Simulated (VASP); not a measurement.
# AgRh (R-3m) in VASP: single point with PBE

Aim: the single point of AgRh with PBE.

Program: VASP 6.6.1. These are calculated values, not measurements. Logs are shortened: lines on timing, memory, paths and dates and some standing lists are left out, and cuts for length are marked.

### 1 The cell of the first run

It takes space group R-3m (No. 166, trigonal). Conventional cell: a = 2.599 Å, b = 2.599 Å, c = 13.937 Å, α = 90.00°, β = 90.00°, γ = 120.00°. Around Ag (site symmetry -3m) lie 6 Ag at 2.60 Å and 6 Rh at 2.77 Å. Around Rh (site symmetry -3m) lie 6 Rh at 2.60 Å and 6 Ag at 2.77 Å.

The cell comes from a database or a generator and needn't be the stable form of this composition.

### 2 Single point, PBE (Pd replaced by Ag, lengths x 1.013, strained and moved within the space group)

The input, INCAR:

```
SYSTEM = AgRh
ALGO = Normal ; EDIFF = 1E-7
ENCUT = 520 ; GGA = PE
ISIF = 2 ; ISMEAR = 0
LASPH = .TRUE. ; LCHARG = .TRUE.
LELF = .TRUE. ; LREAL = .FALSE.
LVHAR = .TRUE. ; LWAVE = .FALSE.
NBANDS = 20 ; NELM = 100
PREC = Accurate ; SIGMA = 0.1
```

The input, KPOINTS:

```
k-points
0
G
  18 18 18
  0 0 0
```

The input, POSCAR:

```
AgRh
1.0
    1.2996474918      0.7503518292      4.6456687258
   -1.2996474918      0.7503518292      4.6456687258
    0.0000000000     -1.5007036585      4.6456687258
Ag Rh
1 1
Direct
    0.0000000000      0.0000000000      0.0000000000
    0.5000000000      0.5000000000      0.5000000000
```

Potentials or basis: VASP PAW PBE potentials, release 64 (Ag, Rh_pv).

Started as:

```bash
cat potpaw_PBE.64/Ag/POTCAR potpaw_PBE.64/Rh_pv/POTCAR > POTCAR
mpirun -np 1 vasp_std > vasp.out
```

OUTCAR:

```text
SYSTEM = AgRh
   EDIFF = 1E-7
   ENCUT = 520
   GGA = PE
   ISIF = 2
   ISMEAR = 0
   LASPH = .TRUE.
   LREAL = .FALSE.
   NELM = 100
   PREC = Accurate

 ion  position               nearest neighbor table
   1  0.000  0.000  0.000-   2 2.77   2 2.77   2 2.77   2 2.77   2 2.77   2 2.77
   2  0.500  0.500  0.500-   1 2.77   1 2.77   1 2.77   1 2.77   1 2.77   1 2.77

  LATTYP: Found a trigonal (rhomboedric) cell.
 ALAT       =     4.8820435660
 COS(alpha) =     0.8582647610

  Lattice vectors:

 A1 = (   1.2996474918,   0.7503518292,   4.6456687258)
 A2 = (  -1.2996474918,   0.7503518292,   4.6456687258)
 A3 = (   0.0000000000,  -1.5007036585,   4.6456687258)

Analysis of symmetry for initial positions (statically):
=====================================================================
 Subroutine PRICEL returns:
 Original cell was already a primitive cell.

 Routine SETGRP: Setting up the symmetry group for a
 trigonal (rhombohedral) supercell.

 Subroutine GETGRP returns: Found 12 space group operations
 (whereof 12 operations were pure point group operations)
 out of a pool of 12 trial point group operations.

The static configuration has the point symmetry D_3d.

Analysis of symmetry for dynamics (positions and initial velocities):
=====================================================================
 Subroutine PRICEL returns:
 Original cell was already a primitive cell.

 Routine SETGRP: Setting up the symmetry group for a
 trigonal (rhombohedral) supercell.

 Subroutine GETGRP returns: Found 12 space group operations
 (whereof 12 operations were pure point group operations)
 out of a pool of 12 trial point group operations.

The dynamic configuration has the point symmetry D_3d.

 Subroutine INISYM returns: Found 12 space group operations
 (whereof 12 operations are pure point group operations),
 and found     1 'primitive' translations

----------------------------------------------------------------------------------------

                                     Primitive cell

  volume of cell :      27.1825

  direct lattice vectors                    reciprocal lattice vectors
     1.299647492  0.750351829  4.645668726     0.384719705  0.222118025  0.071751421
    -1.299647492  0.750351829  4.645668726    -0.384719705  0.222118025  0.071751421
[... 75 lines left out ...]
 SYSTEM =  AgRh
   PREC   = accura    normal or accurate (medium, high low for compatibility)
   ISTART =      0    job   : 0-new  1-cont  2-samecut
   ICHARG =      2    charge: 1-file 2-atom 10-const
   ISPIN  =      1    spin polarized calculation?
   LNONCOLLINEAR =      F non collinear calculations
   LSORBIT =      F    spin-orbit coupling
   LASPH  =      T    aspherical Exc in radial PAW
   ENCUT  =  520.0 eV  38.22 Ry    6.18 a.u.   9.08  9.08  9.08*2*pi/ulx,y,z
   NELM   =    100;   NELMIN=  2; NELMDL= -5     # of ELM steps
   EDIFF  = 0.1E-06   stopping-criterion for ELM
   LREAL  =      F    real-space projection
   EDIFFG = 0.1E-05   stopping-criterion for IOM
   NSW    =      0    number of steps for IOM
   IBRION =     -1    ionic relax: 0-MD 1-quasi-New 2-CG
   NFREE  =      0    steps in history (QN), initial steepest desc. (CG)
   ISIF   =      2    stress and relaxation
   ISYM   =      2    0-nonsym 1-usesym 2-fastsym
   POTIM  = 0.5000    time-step for ionic-motion
   TEBEG  =    0.0;   TEEND  =   0.0 temperature during run
   PSTRESS=    0.0 pullay stress
   NELECT =      26.0000    total number of electrons
   NUPDOWN=      -1.0000    fix difference up-down
   EMIN   =  10.00;   EMAX   =-10.00  energy-range for DOS
   EFERMI =   0.00;   METHOD = LEGACY
   ISMEAR =     0;   SIGMA  =   0.10  broadening in eV -4-tet -1-fermi 0-gaus
   EFERMI_NEDOS =   21; number of points for ismear=-14 and -15
   IALGO  =     38    algorithm
   IMIX   =      4    mixing-type and parameters
     AMIX     =   0.40;   BMIX     =  1.00
     AMIX_MAG =   1.60;   BMIX_MAG =  1.00
  volume/ion in A,a.u.               =      13.59        91.72
  Fermi-wavevector in a.u.,A,eV,Ry     =   1.613006  3.048139 35.399473  2.601788
  Thomas-Fermi vector in A             =   2.708145
   LORBIT       =      0    0 simple, 1 ext, 2 COOP (PROOUT), +10 PAW based schemes
   GGA     = PE    functional components
   LHFCALC =     F    Hartree Fock is set to
   AEXX    =    0.0000 exact exchange contribution
   IVDW    =     0    specifies the selected vdW correction
   LEPSILON=     F    determine dielectric tensor
   LRPA    =     F    only Hartree local field effects (RPA)
 non-spin polarized calculation
 Gauss-broadening in eV      SIGMA  =   0.10
  energy-cutoff  :      520.00
  volume of cell :       27.18
 maximum number of plane-waves:       746
   NGX = 19   NGY = 19   NGZ = 19

 number of electron      26.0000005 magnetization

 Free energy of the ion-electron system (eV)
  ---------------------------------------------------
  ext. energy  EPLUGINS =         0.00000000
  ---------------------------------------------------
  free energy    TOTEN  =        -9.00803933 eV

  energy without entropy =       -8.99603570  energy(sigma->0) =       -9.00203751

 E-fermi :  11.6744     XC(G=0): -13.8388

 val. band max:       11.6736060724   @ k =   0.5000   0.5000   0.4444
 cond. band min:      11.6748335164   @ k =  -0.1667  -0.1667   0.0556
 fundamental gap:      0.0012274440
 Fermi energy:        11.6743536426

 k-point     1 :       0.0000    0.0000    0.0000
  band No.  band energies     occupation
      1     -34.3657      2.00000
      2     -34.2566      2.00000
      3     -34.2566      2.00000
      4       3.1310      2.00000
      5       4.6375      2.00000
      6       6.4981      2.00000
[... 541 lines left out ...]
     19      29.7715      0.00000
     20      30.3726      0.00000

 [... further k-points ...]
[... 5 lines left out ...]
  --------------------------------------------------------------------------------------
  -------------------------------------------------------------------------------------
  Total        7.4779339      7.4779339      3.7350329      0.0000000     -0.0000000      0.0000000
  in kB      440.7600232    440.7600232    220.1481360      0.0000000     -0.0000000      0.0000000
  external PRESSURE =     367.2227275 kB  Pullay stress =       0.0000000 kB

 VOLUME and BASIS-vectors are now :
 -----------------------------------------------------------------------------
  energy-cutoff  :      520.00
  volume of cell :       27.18
      direct lattice vectors                 reciprocal lattice vectors
     1.299647492  0.750351829  4.645668726     0.384719705  0.222118025  0.071751421
    -1.299647492  0.750351829  4.645668726    -0.384719705  0.222118025  0.071751421
     0.000000000 -1.500703658  4.645668726     0.000000000 -0.444236051  0.071751421

 POSITION                                       TOTAL-FORCE (eV/Angst)
 -----------------------------------------------------------------------------------
      0.00000      0.00000      0.00000        -0.000000     -0.000000      0.000000
      0.00000     -0.00000      6.96850         0.000000      0.000000     -0.000000
 -----------------------------------------------------------------------------------
    total drift:                                0.000000     -0.000000      0.000000

  FREE ENERGIE OF THE ION-ELECTRON SYSTEM (eV)
  ---------------------------------------------------
  free  energy   TOTEN  =        -9.0080393256 eV

  energy  without entropy=       -8.9960357001  energy(sigma->0) =       -9.00203751
```

It took 7.3 min on 1 thread of AMD EPYC 9R45 (Zen 5), shared host; peak memory 0.43 GiB.

What came out:

* Free energy: -9.0080 eV
* Pressure: 36.7 GPa
* Band gap on the k mesh: none (metal or under the smearing width)

Levels at points of the mesh, in eV from the Fermi level:
```tsv
k point	band 11	band 12	band 13	band 14	band 15	band 16
(0.00, 0.00, 0.00)	-2.20	-2.20	-0.58	0.25	0.25	6.07
(0.50, 0.00, 0.00)	-2.24	-0.82	1.49	3.07	3.90	8.42
(0.50, 0.50, 0.00)	-0.18	0.25	0.41	1.49	2.88	7.75
(0.50, 0.50, 0.50)	-3.37	-2.50	-2.50	0.01	0.01	12.11
```

Caveat: so large a pressure means that the cell lies far from this level's equilibrium, or that cutoff or potentials fall short.
